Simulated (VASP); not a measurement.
# La3In in VASP: notebook, part 2 of 2

VASP 6.6.1. Earlier steps stand in the parts before.

**4. Electric field gradients, PBEsol (34.85 Å³/atom)**

This run uses another cell than the first one, of 34.85 Å³/atom.

The input, INCAR:

```
PREC     = Accurate       # precision mode
ENCUT    = 520            # plane-wave cutoff, eV
EDIFF    = 1E-8           # SCF threshold, eV
ISMEAR   = -1             # smearing method
SIGMA    = 0.05           # smearing width, eV
LREAL    = False          # projectors in reciprocal space
LASPH    = True           # aspherical terms in the spheres
NELM     = 60             # most SCF steps
ALGO     = Normal         # electronic algorithm
ISIF     = 2              # what is computed and relaxed
LWAVE    = False          # write WAVECAR
LCHARG   = False          # write CHGCAR
GGA      = PS             # functional
LEFG     = True         
NBANDS   = 31             # bands
```

The input, KPOINTS:

```
Automatic mesh
0
Gamma
  7 7 7
```

The input, POSCAR:

```
La3In
1.0
    5.1851390472      0.0000000000      0.0000000000
    0.0000000000      5.1851390472      0.0000000000
    0.0000000000      0.0000000000      5.1851390472
La In
3 1
Direct
    0.0000000000      0.5000000000      0.5000000000
    0.5000000000      0.0000000000      0.5000000000
    0.5000000000      0.5000000000      0.0000000000
    0.0000000000      0.0000000000      0.0000000000
```

Potentials or basis: VASP PAW PBE potentials, release 64 (La, In_d).

Launch:

```console
$ cat potpaw_PBE.64/La/POTCAR potpaw_PBE.64/In_d/POTCAR > POTCAR
$ mpirun -np 1 vasp_std > vasp.out
```

OUTCAR:

```text
PREC = Accurate
   ENCUT = 520
   EDIFF = 1E-8
   ISMEAR = -1
   LREAL = False
   LASPH = True
   NELM = 60
   ISIF = 2
   GGA = PS

 ion  position               nearest neighbor table
   1  0.000  0.500  0.500-   2 3.67   3 3.67   4 3.67   3 3.67   4 3.67   2 3.67   4 3.67   4 3.67
                             2 3.67   3 3.67   3 3.67   2 3.67
   2  0.500  0.000  0.500-   1 3.67   3 3.67   4 3.67   3 3.67   4 3.67   1 3.67   3 3.67   3 3.67
                             1 3.67   4 3.67   4 3.67   1 3.67
   3  0.500  0.500  0.000-   1 3.67   2 3.67   4 3.67   1 3.67   2 3.67   2 3.67   4 3.67   2 3.67
                             1 3.67   4 3.67   1 3.67   4 3.67
   4  0.000  0.000  0.000-   1 3.67   2 3.67   3 3.67   1 3.67   2 3.67   1 3.67   3 3.67   1 3.67
                             2 3.67   3 3.67   2 3.67   3 3.67

  LATTYP: Found a simple cubic cell.
 ALAT       =     5.1851390472

  Lattice vectors:

 A1 = (   5.1851390472,   0.0000000000,   0.0000000000)
 A2 = (   0.0000000000,   5.1851390472,   0.0000000000)
 A3 = (   0.0000000000,   0.0000000000,   5.1851390472)

Analysis of symmetry for initial positions (statically):
=====================================================================
 Subroutine PRICEL returns:
 Original cell was already a primitive cell.

 Routine SETGRP: Setting up the symmetry group for a
 simple cubic supercell.

 Subroutine GETGRP returns: Found 48 space group operations
 (whereof 48 operations were pure point group operations)
 out of a pool of 48 trial point group operations.

The static configuration has the point symmetry O_h .

Analysis of symmetry for dynamics (positions and initial velocities):
=====================================================================
 Subroutine PRICEL returns:
 Original cell was already a primitive cell.

 Routine SETGRP: Setting up the symmetry group for a
 simple cubic supercell.

 Subroutine GETGRP returns: Found 48 space group operations
 (whereof 48 operations were pure point group operations)
 out of a pool of 48 trial point group operations.

The dynamic configuration has the point symmetry O_h .

 Subroutine INISYM returns: Found 48 space group operations
 (whereof 48 operations are pure point group operations),
 and found     1 'primitive' translations

----------------------------------------------------------------------------------------

                                     Primitive cell

  volume of cell :     139.4059

  direct lattice vectors                    reciprocal lattice vectors
     5.185139047  0.000000000  0.000000000     0.192858859  0.000000000  0.000000000
     0.000000000  5.185139047  0.000000000     0.000000000  0.192858859  0.000000000
     0.000000000  0.000000000  5.185139047     0.000000000  0.000000000  0.192858859

  length of vectors
     5.185139047  5.185139047  5.185139047     0.192858859  0.192858859  0.192858859

  position of ions in fractional coordinates (direct lattice)
     0.000000000  0.500000000  0.500000000
     0.500000000  0.000000000  0.500000000
     0.500000000  0.500000000  0.000000000
     0.000000000  0.000000000  0.000000000

[... 88 lines left out ...]
   ISMEAR =    -1;   SIGMA  =   0.05  broadening in eV -4-tet -1-fermi 0-gaus
   EFERMI_NEDOS =   21; number of points for ismear=-14 and -15
   IALGO  =     38    algorithm
   IMIX   =      4    mixing-type and parameters
     AMIX     =   0.40;   BMIX     =  1.00
     AMIX_MAG =   1.60;   BMIX_MAG =  1.00
  volume/ion in A,a.u.               =      34.85       235.19
  Fermi-wavevector in a.u.,A,eV,Ry     =   1.131272  2.137794 17.412414  1.279776
  Thomas-Fermi vector in A             =   2.267971
   LORBIT       =      0    0 simple, 1 ext, 2 COOP (PROOUT), +10 PAW based schemes
   GGA     = PS    functional components
   LHFCALC =     F    Hartree Fock is set to
   AEXX    =    0.0000 exact exchange contribution
   IVDW    =     0    specifies the selected vdW correction
   LEPSILON=     F    determine dielectric tensor
   LRPA    =     F    only Hartree local field effects (RPA)
 non-spin polarized calculation
  energy-cutoff  :      520.00
  volume of cell :      139.41
 maximum number of plane-waves:      3783
 NGX is ok and might be reduce to    40
   NGX = 19   NGY = 19   NGZ = 19

 number of electron      45.9999997 magnetization

 Free energy of the ion-electron system (eV)
  ---------------------------------------------------
  ext. energy  EPLUGINS =         0.00000000
  ---------------------------------------------------
  free energy    TOTEN  =       -20.10829099 eV

  energy without entropy =      -20.06047587  energy(sigma->0) =      -20.08438343

 E-fermi :   7.3808     XC(G=0):  -9.7597

 val. band max:        7.3590284863   @ k =   0.4286   0.4286   0.1429
 cond. band min:       7.4072891450   @ k =   0.4286   0.4286   0.2857
 fundamental gap:      0.0482606588
 Fermi energy:         7.3807685016

 k-point     1 :       0.0000    0.0000    0.0000
  band No.  band energies     occupation
      1     -25.5441      2.00000
      2     -25.2970      2.00000
      3     -25.2970      2.00000
      4      -9.6684      2.00000
      5      -9.6684      2.00000
      6      -9.6684      2.00000
[... 669 lines left out ...]
     30       9.0137      0.00000
     31       9.0158      0.00000

------------------------ aborting loop because EDIFF is reached ----------------------------------------

  FORCE on cell =-STRESS in cart. coord.  units (eV):
  Direction    XX          YY          ZZ          XY          YZ          ZX
  --------------------------------------------------------------------------------------
  -------------------------------------------------------------------------------------
  Total       -3.7938659     -3.7938659     -3.7938659      0.0000000      0.0000000     -0.0000000
  in kB      -43.6024945    -43.6024945    -43.6024945      0.0000000      0.0000000     -0.0000000
  external PRESSURE =     -43.6024945 kB  Pullay stress =       0.0000000 kB

 VOLUME and BASIS-vectors are now :
 -----------------------------------------------------------------------------
  energy-cutoff  :      520.00
  volume of cell :      139.41
      direct lattice vectors                 reciprocal lattice vectors
     5.185139047  0.000000000  0.000000000     0.192858859  0.000000000  0.000000000
     0.000000000  5.185139047  0.000000000     0.000000000  0.192858859  0.000000000
     0.000000000  0.000000000  5.185139047     0.000000000  0.000000000  0.192858859

 POSITION                                       TOTAL-FORCE (eV/Angst)
 -----------------------------------------------------------------------------------
      0.00000      2.59257      2.59257         0.000000      0.000000      0.000000
      2.59257      0.00000      2.59257         0.000000      0.000000      0.000000
      2.59257      2.59257      0.00000         0.000000      0.000000      0.000000
      0.00000      0.00000      0.00000         0.000000      0.000000      0.000000
 -----------------------------------------------------------------------------------
    total drift:                                0.000000     -0.000000     -0.000000

  FREE ENERGIE OF THE ION-ELECTRON SYSTEM (eV)
  ---------------------------------------------------
  free  energy   TOTEN  =       -20.1082909937 eV

  energy  without entropy=      -20.0604758743  energy(sigma->0) =      -20.08438343

 Electric field gradients (V/A^2)
---------------------------------------------------------------------
 ion       V_xx      V_yy      V_zz      V_xy      V_xz      V_yz
---------------------------------------------------------------------
   1     113.863   -56.931   -56.931     0.000     0.000     0.000
   2     -56.931   113.863   -56.931     0.000     0.000    -0.000
   3     -56.931   -56.931   113.863    -0.000     0.000     0.000
   4       0.000     0.000    -0.000    -0.000    -0.000     0.000
---------------------------------------------------------------------

 Electric field gradients after diagonalization (V/A^2)
 (convention: |V_zz| > |V_xx| > |V_yy|)
----------------------------------------------------------------------
 ion       V_xx      V_yy      V_zz     asymmetry (V_yy - V_xx)/ V_zz
----------------------------------------------------------------------
   1     -56.931   -56.931   113.863       0.000
   2     -56.931   -56.931   113.863       0.000
   3     -56.931   -56.931   113.863       0.000
   4      -0.000     0.000     0.000       1.407
----------------------------------------------------------------------

           NMR quadrupolar parameters

 Cq : quadrupolar parameter    Cq=e*Q*V_zz/h
 eta: asymmetry parameters     (V_yy - V_xx)/ V_zz
 Q  : nuclear electric quadrupole moment in mb (millibarn)
----------------------------------------------------------------------
 ion       Cq(MHz)       eta       Q (mb)
----------------------------------------------------------------------
   1       0.275       0.000       1.000
   2       0.275       0.000       1.000
   3       0.275       0.000       1.000
   4       0.000       1.407       1.000
----------------------------------------------------------------------
```

Wall time 3.2 min (1 thread of AMD EPYC 9755, shared host); peak memory 0.26 GiB.

Results:

* Free energy: -20.1083 eV
* Pressure: -4.4 GPa
* Band gap on the k mesh: zero (bands 23 and 24 overlap by 0.87 eV)
* Largest electric field gradient by atom: La +113.9; In -0.0 V/Å²

Electric field gradients, principal values (V/Å²):
```
atom    least   middle  greatest (by size)
1 La  -56.931  -56.931             113.863
2 La  -56.931  -56.931             113.863
3 La  -56.931  -56.931             113.863
4 In    0.000    0.000               0.000
```

Caveat: the cell stands under tension; without QUAD_EFG the Cq values of the log hold for a quadrupole moment of 1 mb, not for the nuclei; the PAW data sets were made with another functional, which shifts forces and pressure a little; spin-orbit coupling is left out, which moves the levels of the heavy elements.

**5. Electric field gradients, PBEsol (34.85 Å³/atom)**

This run uses another cell than the first one, of 34.85 Å³/atom.

The input, INCAR:

```
SYSTEM = La3In
PREC = Accurate
ENCUT = 520
EDIFF = 1E-8
ISMEAR = -1
SIGMA = 0.05
LREAL = .FALSE.
LASPH = .TRUE.
NELM = 60
ALGO = Normal
ISIF = 2
LWAVE = .FALSE.
LCHARG = .FALSE.
GGA = PS
LEFG = .TRUE.
NBANDS = 31
```

The input, KPOINTS:

```
regular mesh
0
G
  7 7 7
  0 0 0
```

POSCAR is that of step 4.

Potentials or basis: VASP PAW PBE potentials, release 64 (La, In_d).

Launch:

```console
$ cat potpaw_PBE.64/La/POTCAR potpaw_PBE.64/In_d/POTCAR > POTCAR
$ mpirun -np 1 vasp_std > vasp.out
```

OUTCAR:

```text
SYSTEM = La3In
   PREC = Accurate
   ENCUT = 520
   EDIFF = 1E-8
   ISMEAR = -1
   LREAL = .FALSE.
   LASPH = .TRUE.
   NELM = 60
   ISIF = 2
   GGA = PS

 ion  position               nearest neighbor table
   1  0.000  0.500  0.500-   2 3.67   3 3.67   4 3.67   3 3.67   4 3.67   2 3.67   4 3.67   4 3.67
                             2 3.67   3 3.67   3 3.67   2 3.67
   2  0.500  0.000  0.500-   1 3.67   3 3.67   4 3.67   3 3.67   4 3.67   1 3.67   3 3.67   3 3.67
                             1 3.67   4 3.67   4 3.67   1 3.67
   3  0.500  0.500  0.000-   1 3.67   2 3.67   4 3.67   1 3.67   2 3.67   2 3.67   4 3.67   2 3.67
                             1 3.67   4 3.67   1 3.67   4 3.67
   4  0.000  0.000  0.000-   1 3.67   2 3.67   3 3.67   1 3.67   2 3.67   1 3.67   3 3.67   1 3.67
                             2 3.67   3 3.67   2 3.67   3 3.67

  LATTYP: Found a simple cubic cell.
 ALAT       =     5.1851390472

  Lattice vectors:

 A1 = (   5.1851390472,   0.0000000000,   0.0000000000)
 A2 = (   0.0000000000,   5.1851390472,   0.0000000000)
 A3 = (   0.0000000000,   0.0000000000,   5.1851390472)

Analysis of symmetry for initial positions (statically):
=====================================================================
 Subroutine PRICEL returns:
 Original cell was already a primitive cell.

 Routine SETGRP: Setting up the symmetry group for a
 simple cubic supercell.

 Subroutine GETGRP returns: Found 48 space group operations
 (whereof 48 operations were pure point group operations)
 out of a pool of 48 trial point group operations.

The static configuration has the point symmetry O_h .

Analysis of symmetry for dynamics (positions and initial velocities):
[... 847 lines left out ...]
  FORCE on cell =-STRESS in cart. coord.  units (eV):
  Direction    XX          YY          ZZ          XY          YZ          ZX
  --------------------------------------------------------------------------------------
  -------------------------------------------------------------------------------------
  Total       -3.7938659     -3.7938659     -3.7938659      0.0000000      0.0000000     -0.0000000
  in kB      -43.6024945    -43.6024945    -43.6024945      0.0000000      0.0000000     -0.0000000
  external PRESSURE =     -43.6024945 kB  Pullay stress =       0.0000000 kB

 VOLUME and BASIS-vectors are now :
 -----------------------------------------------------------------------------
  energy-cutoff  :      520.00
  volume of cell :      139.41
      direct lattice vectors                 reciprocal lattice vectors
     5.185139047  0.000000000  0.000000000     0.192858859  0.000000000  0.000000000
     0.000000000  5.185139047  0.000000000     0.000000000  0.192858859  0.000000000
     0.000000000  0.000000000  5.185139047     0.000000000  0.000000000  0.192858859

 POSITION                                       TOTAL-FORCE (eV/Angst)
 -----------------------------------------------------------------------------------
      0.00000      2.59257      2.59257         0.000000      0.000000      0.000000
      2.59257      0.00000      2.59257         0.000000      0.000000      0.000000
      2.59257      2.59257      0.00000         0.000000      0.000000      0.000000
      0.00000      0.00000      0.00000         0.000000      0.000000      0.000000
 -----------------------------------------------------------------------------------
    total drift:                                0.000000     -0.000000     -0.000000

  FREE ENERGIE OF THE ION-ELECTRON SYSTEM (eV)
  ---------------------------------------------------
  free  energy   TOTEN  =       -20.1082909937 eV

  energy  without entropy=      -20.0604758743  energy(sigma->0) =      -20.08438343

 Electric field gradients (V/A^2)
---------------------------------------------------------------------
 ion       V_xx      V_yy      V_zz      V_xy      V_xz      V_yz
---------------------------------------------------------------------
   1     113.863   -56.931   -56.931     0.000     0.000     0.000
   2     -56.931   113.863   -56.931     0.000     0.000    -0.000
   3     -56.931   -56.931   113.863    -0.000     0.000     0.000
   4       0.000     0.000    -0.000    -0.000    -0.000     0.000
---------------------------------------------------------------------

 Electric field gradients after diagonalization (V/A^2)
 (convention: |V_zz| > |V_xx| > |V_yy|)
----------------------------------------------------------------------
 ion       V_xx      V_yy      V_zz     asymmetry (V_yy - V_xx)/ V_zz
----------------------------------------------------------------------
   1     -56.931   -56.931   113.863       0.000
   2     -56.931   -56.931   113.863       0.000
   3     -56.931   -56.931   113.863       0.000
   4      -0.000     0.000     0.000       1.407
----------------------------------------------------------------------

           NMR quadrupolar parameters

 Cq : quadrupolar parameter    Cq=e*Q*V_zz/h
 eta: asymmetry parameters     (V_yy - V_xx)/ V_zz
 Q  : nuclear electric quadrupole moment in mb (millibarn)
----------------------------------------------------------------------
 ion       Cq(MHz)       eta       Q (mb)
----------------------------------------------------------------------
   1       0.275       0.000       1.000
   2       0.275       0.000       1.000
   3       0.275       0.000       1.000
   4       0.000       1.407       1.000
----------------------------------------------------------------------
```

stdout:

```text
POSCAR found type information on POSCAR LaIn
 POSCAR found :  2 types and       4 ions
 scaLAPACK will be used
 -----------------------------------------------------------------------------
|                                                                             |
|                                                                             |
|     You enforced a specific xc type in the INCAR file but a different       |
|     I HOPE YOU KNOW WHAT YOU ARE DOING!                                     |
|                                                                             |
 -----------------------------------------------------------------------------

 LDA part: xc-table for (Slater+PW92), standard interpolation
 POSCAR, INCAR and KPOINTS ok, starting setup
 FFT: planning ... GRIDC
 FFT: planning ... GRID_SOFT
 FFT: planning ... GRID
 WAVECAR not read
 entering main loop
ion   1

ion   2

ion   3

ion   4
```

It took 2.9 min on 1 thread of AMD EPYC 9755, shared host; peak memory 0.26 GiB.

What came out:

```
Free energy                             : -20.1083 eV
Pressure                                : -4.4 GPa
Band gap on the k mesh                  : zero (bands 23 and 24 overlap by 0.87 eV)
Largest electric field gradient by atom : La +113.9; In -0.0 V/Å²
```

Levels at points of the mesh, in eV from the Fermi level:
| k point | band 21 | band 22 | band 23 | band 24 | band 25 | band 26 |
| --- | --- | --- | --- | --- | --- | --- |
| (0.00, 0.00, 0.00) | -0.81 | -0.75 | -0.75 | -0.75 | 0.78 | 0.78 |

Electric field gradients, principal values (V/Å²):
```tsv
atom	least	middle	greatest (by size)
1 La	-56.931	-56.931	113.863
2 La	-56.931	-56.931	113.863
3 La	-56.931	-56.931	113.863
4 In	0.000	0.000	0.000
```

Caveat: the cell stands under tension; without QUAD_EFG the Cq values of the log hold for a quadrupole moment of 1 mb, not for the nuclei; the PAW data sets were made with another functional, which shifts forces and pressure a little; spin-orbit coupling is left out, which moves the levels of the heavy elements.

**6. Overview**

```csv
cell,gap on the mesh (eV),pressure (GPa)
"a = 5.035, b = 5.035, c = 5.085 Å, 4 atoms",none,-2.0
"a = 5.187, b = 5.187, c = 5.085 Å, 4 atoms",none,-3.9
"a = 5.185 Å, 4 atoms",none,-4.4
```

Alike in all rows: task electric field gradients; level PBEsol; potentials or basis VASP PAW PBE potentials, release 64 (La, In_d); no spin polarisation; k mesh 7 × 7 × 7; cutoff (eV) 520; smearing fermi-dirac 0.05 eV.

Caveats: the PAW data sets were made with another functional, which shifts forces and pressure a little; spin-orbit coupling is left out, which moves the levels of the heavy elements; the cell stands under tension (at least some runs).

Total energies depend on the potentials used, so only differences within one code and one set of settings carry meaning.

The gap in the log of VASP goes by the Fermi energy; the results here count the filled bands.